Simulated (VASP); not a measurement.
# HfRu (Pm-3m) in VASP: notebook

HfRu is run at these levels: PBEsol; tasks: single point.

Everything below comes from runs of VASP 6.6.1. Logs are shortened: lines on timing, memory, paths and dates and some standing lists are left out, and cuts for length are marked.

## (1) The cell of the first run

Symmetry: Pm-3m, No. 221, cubic system. The conventional cell has a = 3.246 Å, b = 3.246 Å, c = 3.246 Å, α = 90.00°, β = 90.00°, γ = 90.00°. Hf (site symmetry m-3m) has 8 Ru at 2.81 Å and 6 Hf at 3.25 Å within 3.7 Å. Within 3.7 Å of Ru (site symmetry m-3m) lie 8 Hf at 2.81 Å and 6 Ru at 3.25 Å.

## (2) Single point, PBEsol (17.11 Å³/atom)

INCAR reads:

```
SYSTEM = HfRu
PREC = Accurate ; ENCUT = 520
EDIFF = 1E-6 ; ISMEAR = -1
SIGMA = 0.08 ; LREAL = .FALSE.
LASPH = .TRUE. ; NELM = 80
ALGO = Normal ; ISIF = 2
LWAVE = .FALSE. ; LCHARG = .TRUE.
GGA = PS ; LELF = .TRUE.
LVHAR = .TRUE. ; NBANDS = 19
```

KPOINTS reads:

```
regular mesh
0
G
  11 11 11
  0 0 0
```

POSCAR reads:

```
HfRu
1.0
    3.2463582383      0.0000000000      0.0000000000
    0.0000000000      3.2463582383      0.0000000000
    0.0000000000      0.0000000000      3.2463582383
Hf Ru
1 1
Direct
    0.0000000000      0.0000000000      0.0000000000
    0.5000000000      0.5000000000      0.5000000000
```

Potentials or basis: VASP PAW PBE potentials, release 64 (Hf_pv, Ru_pv).

The run is started by

```sh
$ cat potpaw_PBE.64/Hf_pv/POTCAR potpaw_PBE.64/Ru_pv/POTCAR > POTCAR
$ mpirun -np 1 vasp_std > vasp.out
```

OUTCAR:

```text
SYSTEM = HfRu
   PREC = Accurate
   ENCUT = 520
   EDIFF = 1E-6
   ISMEAR = -1
   LREAL = .FALSE.
   LASPH = .TRUE.
   NELM = 80
   ISIF = 2
   GGA = PS

 ion  position               nearest neighbor table
   1  0.000  0.000  0.000-   2 2.81   2 2.81   2 2.81   2 2.81   2 2.81   2 2.81   2 2.81   2 2.81

   2  0.500  0.500  0.500-   1 2.81   1 2.81   1 2.81   1 2.81   1 2.81   1 2.81   1 2.81   1 2.81

  LATTYP: Found a simple cubic cell.
 ALAT       =     3.2463582383

  Lattice vectors:

 A1 = (   3.2463582383,   0.0000000000,   0.0000000000)
 A2 = (   0.0000000000,   3.2463582383,   0.0000000000)
 A3 = (   0.0000000000,   0.0000000000,   3.2463582383)

Analysis of symmetry for initial positions (statically):
=====================================================================
 Subroutine PRICEL returns:
 Original cell was already a primitive cell.

 Routine SETGRP: Setting up the symmetry group for a
 simple cubic supercell.

 Subroutine GETGRP returns: Found 48 space group operations
 (whereof 48 operations were pure point group operations)
 out of a pool of 48 trial point group operations.

The static configuration has the point symmetry O_h .

Analysis of symmetry for dynamics (positions and initial velocities):
=====================================================================
 Subroutine PRICEL returns:
 Original cell was already a primitive cell.

 Routine SETGRP: Setting up the symmetry group for a
 simple cubic supercell.

 Subroutine GETGRP returns: Found 48 space group operations
 (whereof 48 operations were pure point group operations)
 out of a pool of 48 trial point group operations.

The dynamic configuration has the point symmetry O_h .

 Subroutine INISYM returns: Found 48 space group operations
 (whereof 48 operations are pure point group operations),
 and found     1 'primitive' translations

----------------------------------------------------------------------------------------

                                     Primitive cell

  volume of cell :      34.2129

  direct lattice vectors                    reciprocal lattice vectors
     3.246358238  0.000000000  0.000000000     0.308037477  0.000000000  0.000000000
     0.000000000  3.246358238  0.000000000     0.000000000  0.308037477  0.000000000
     0.000000000  0.000000000  3.246358238     0.000000000  0.000000000  0.308037477
[... 73 lines left out ...]
   NGXF,Y,Z  is equivalent  to a cutoff of  24.58, 24.58, 24.58 a.u.
 SYSTEM =  HfRu
   PREC   = accura    normal or accurate (medium, high low for compatibility)
   ISTART =      0    job   : 0-new  1-cont  2-samecut
   ICHARG =      2    charge: 1-file 2-atom 10-const
   ISPIN  =      1    spin polarized calculation?
   LNONCOLLINEAR =      F non collinear calculations
   LSORBIT =      F    spin-orbit coupling
   LASPH  =      T    aspherical Exc in radial PAW
   ENCUT  =  520.0 eV  38.22 Ry    6.18 a.u.   6.04  6.04  6.04*2*pi/ulx,y,z
   NELM   =     80;   NELMIN=  2; NELMDL= -5     # of ELM steps
   EDIFF  = 0.1E-05   stopping-criterion for ELM
   LREAL  =      F    real-space projection
   EDIFFG = 0.1E-04   stopping-criterion for IOM
   NSW    =      0    number of steps for IOM
   IBRION =     -1    ionic relax: 0-MD 1-quasi-New 2-CG
   NFREE  =      0    steps in history (QN), initial steepest desc. (CG)
   ISIF   =      2    stress and relaxation
   ISYM   =      2    0-nonsym 1-usesym 2-fastsym
   POTIM  = 0.5000    time-step for ionic-motion
   TEBEG  =    0.0;   TEEND  =   0.0 temperature during run
   PSTRESS=    0.0 pullay stress
   NELECT =      24.0000    total number of electrons
   NUPDOWN=      -1.0000    fix difference up-down
   EMIN   =  10.00;   EMAX   =-10.00  energy-range for DOS
   EFERMI =   0.00;   METHOD = LEGACY
   ISMEAR =    -1;   SIGMA  =   0.08  broadening in eV -4-tet -1-fermi 0-gaus
   EFERMI_NEDOS =   21; number of points for ismear=-14 and -15
   IALGO  =     38    algorithm
   IMIX   =      4    mixing-type and parameters
     AMIX     =   0.40;   BMIX     =  1.00
     AMIX_MAG =   1.60;   BMIX_MAG =  1.00
  volume/ion in A,a.u.               =      17.11       115.44
  Fermi-wavevector in a.u.,A,eV,Ry     =   1.454617  2.748828 28.788731  2.115912
  Thomas-Fermi vector in A             =   2.571747
   LORBIT       =      0    0 simple, 1 ext, 2 COOP (PROOUT), +10 PAW based schemes
   GGA     = PS    functional components
   LHFCALC =     F    Hartree Fock is set to
   AEXX    =    0.0000 exact exchange contribution
   IVDW    =     0    specifies the selected vdW correction
   LEPSILON=     F    determine dielectric tensor
   LRPA    =     F    only Hartree local field effects (RPA)
 non-spin polarized calculation
  energy-cutoff  :      520.00
  volume of cell :       34.21
 maximum number of plane-waves:       937
   NGX = 13   NGY = 13   NGZ = 13

 number of electron      24.0000013 magnetization

 Free energy of the ion-electron system (eV)
  ---------------------------------------------------
  ext. energy  EPLUGINS =         0.00000000
  ---------------------------------------------------
  free energy    TOTEN  =       -22.22145741 eV

  energy without entropy =      -22.21170810  energy(sigma->0) =      -22.21658275

 E-fermi :   8.1921     XC(G=0): -12.7862

 val. band max:        8.1132923573   @ k =   0.4545   0.3636   0.0000
 cond. band min:       8.2197159506   @ k =   0.4545   0.0909   0.0909
 fundamental gap:      0.1064235933
 Fermi energy:         8.1920810847

 k-point     1 :       0.0000    0.0000    0.0000
  band No.  band energies     occupation
      1     -34.2884      2.00000
      2     -34.2884      2.00000
      3     -34.2884      2.00000
      4     -22.2158      2.00000
      5     -22.2158      2.00000
      6     -22.2158      2.00000
[... 505 lines left out ...]
      6     -22.2354      2.00000
[... 11 lines left out ...]
     18      15.1289      0.00000
     19      19.2261      0.00000

 [... further k-points ...]
[... 5 lines left out ...]
  --------------------------------------------------------------------------------------
  -------------------------------------------------------------------------------------
  Total       -1.6804809     -1.6804809     -1.6804809     -0.0000000     -0.0000000     -0.0000000
  in kB      -78.6963948    -78.6963948    -78.6963948     -0.0000000     -0.0000000     -0.0000000
  external PRESSURE =     -78.6963948 kB  Pullay stress =       0.0000000 kB

 VOLUME and BASIS-vectors are now :
 -----------------------------------------------------------------------------
  energy-cutoff  :      520.00
  volume of cell :       34.21
      direct lattice vectors                 reciprocal lattice vectors
     3.246358238  0.000000000  0.000000000     0.308037477  0.000000000  0.000000000
     0.000000000  3.246358238  0.000000000     0.000000000  0.308037477  0.000000000
     0.000000000  0.000000000  3.246358238     0.000000000  0.000000000  0.308037477

 POSITION                                       TOTAL-FORCE (eV/Angst)
 -----------------------------------------------------------------------------------
      0.00000      0.00000      0.00000         0.000000      0.000000      0.000000
      1.62318      1.62318      1.62318         0.000000      0.000000      0.000000
 -----------------------------------------------------------------------------------
    total drift:                                0.000000      0.000000     -0.000000

  FREE ENERGIE OF THE ION-ELECTRON SYSTEM (eV)
  ---------------------------------------------------
  free  energy   TOTEN  =       -22.2214574075 eV

  energy  without entropy=      -22.2117080997  energy(sigma->0) =      -22.21658275
```

OSZICAR:

```text
N       E                     dE             d eps       ncg     rms          rms(c)
DAV:   1     0.165486982211E+03    0.16549E+03   -0.14315E+04  2128   0.129E+03
DAV:   2    -0.188220335609E+02   -0.18431E+03   -0.18026E+03  2392   0.362E+02
DAV:   3    -0.232161466133E+02   -0.43941E+01   -0.43498E+01  2489   0.510E+01
DAV:   4    -0.232537732848E+02   -0.37627E-01   -0.37610E-01  2500   0.475E+00
DAV:   5    -0.232544162120E+02   -0.64293E-03   -0.64281E-03  2495   0.551E-01    0.632E+01
DAV:   6    -0.225271321151E+02    0.72728E+00   -0.28069E+00  2328   0.118E+01    0.313E+01
DAV:   7    -0.229618212206E+02   -0.43469E+00   -0.74402E+00  2297   0.123E+01    0.237E+01
DAV:   8    -0.222255766679E+02    0.73624E+00   -0.43057E+00  2271   0.110E+01    0.347E+00
DAV:   9    -0.222220265809E+02    0.35501E-02   -0.67209E-02  2428   0.204E+00    0.261E+00
DAV:  10    -0.222214601956E+02    0.56639E-03   -0.24093E-03  2520   0.254E-01    0.313E-01
DAV:  11    -0.222214617700E+02   -0.15744E-05   -0.12974E-04  2483   0.717E-02    0.906E-02
DAV:  12    -0.222214573807E+02    0.43893E-05   -0.19661E-05  2540   0.221E-02    0.140E-02
DAV:  13    -0.222214574075E+02   -0.26781E-07   -0.11632E-06  1687   0.750E-03
   1 F= -.22221457E+02 E0= -.22216583E+02  d E =-.974931E-02
```

Wall time 24 s (1 thread of Intel Xeon 8259CL, shared host); peak memory 0.16 GiB.

Results:

```yaml
Free_energy: -22.2215 eV
Pressure: -7.9 GPa
Band_gap_on_the_k_mesh: zero (bands 12 and 13 overlap by 1.18 eV)
```

Levels at points of the mesh, in eV from the Fermi level:
```csv
k point,band 8,band 9,band 10,band 11,band 12,band 13,band 14,band 15,band 16,band 17
"(0.00, 0.00, 0.00)",-4.78,-4.78,-1.53,-1.53,-1.53,2.13,2.13,5.66,5.66,5.66
```

Caveat: the cell stands under tension; the PAW data sets were made with another functional, which shifts forces and pressure a little; spin-orbit coupling is left out, which moves the levels of the heavy elements.

## (3) Single point, PBEsol (17.78 Å³/atom)

This run uses another cell than the first one, of 17.78 Å³/atom.

INCAR reads:

```
PREC = Accurate ; ENCUT = 520
EDIFF = 1E-6 ; ISMEAR = -1
SIGMA = 0.08 ; LREAL = F
LASPH = T ; NELM = 100
ALGO = Normal ; ISIF = 2
LWAVE = F ; LCHARG = T
GGA = PS ; LELF = T
LVHAR = T ; NBANDS = 19
```

KPOINTS reads:

```
Automatic mesh
0
Gamma
  11 11 11
```

POSCAR reads:

```
HfRu
1.0
    3.2882513523      0.0000000000      0.0000000000
    0.0000000000      3.2882513523      0.0000000000
    0.0000000000      0.0000000000      3.2882513523
Hf Ru
1 1
Direct
    0.0000000000      0.0000000000      0.0000000000
    0.5000000000      0.5000000000      0.5000000000
```

Potentials or basis: VASP PAW PBE potentials, release 64 (Hf_pv, Ru_pv).

The run is started by

```sh
$ cat potpaw_PBE.64/Hf_pv/POTCAR potpaw_PBE.64/Ru_pv/POTCAR > POTCAR
$ mpirun -np 1 vasp_std > vasp.out
```

Run time: 29 s. Hardware: 1 thread of Intel Xeon 8259CL, shared host; peak memory 0.17 GiB.

Results (log left out):

```
Free energy            : -22.1284 eV
Pressure               : -14.3 GPa
Band gap on the k mesh : zero (bands 12 and 13 overlap by 1.02 eV)
```

Levels at points of the mesh, in eV from the Fermi level:
| k point | band 9 | band 10 | band 11 | band 12 | band 13 | band 14 | band 15 | band 16 |
| --- | --- | --- | --- | --- | --- | --- | --- | --- |
| (0.00, 0.00, 0.00) | -4.53 | -1.45 | -1.45 | -1.45 | 2.05 | 2.05 | 5.40 | 5.40 |

Caveat: the cell stands under tension; the PAW data sets were made with another functional, which shifts forces and pressure a little; spin-orbit coupling is left out, which moves the levels of the heavy elements.

The gap in the log of VASP goes by the Fermi energy; the results here count the filled bands.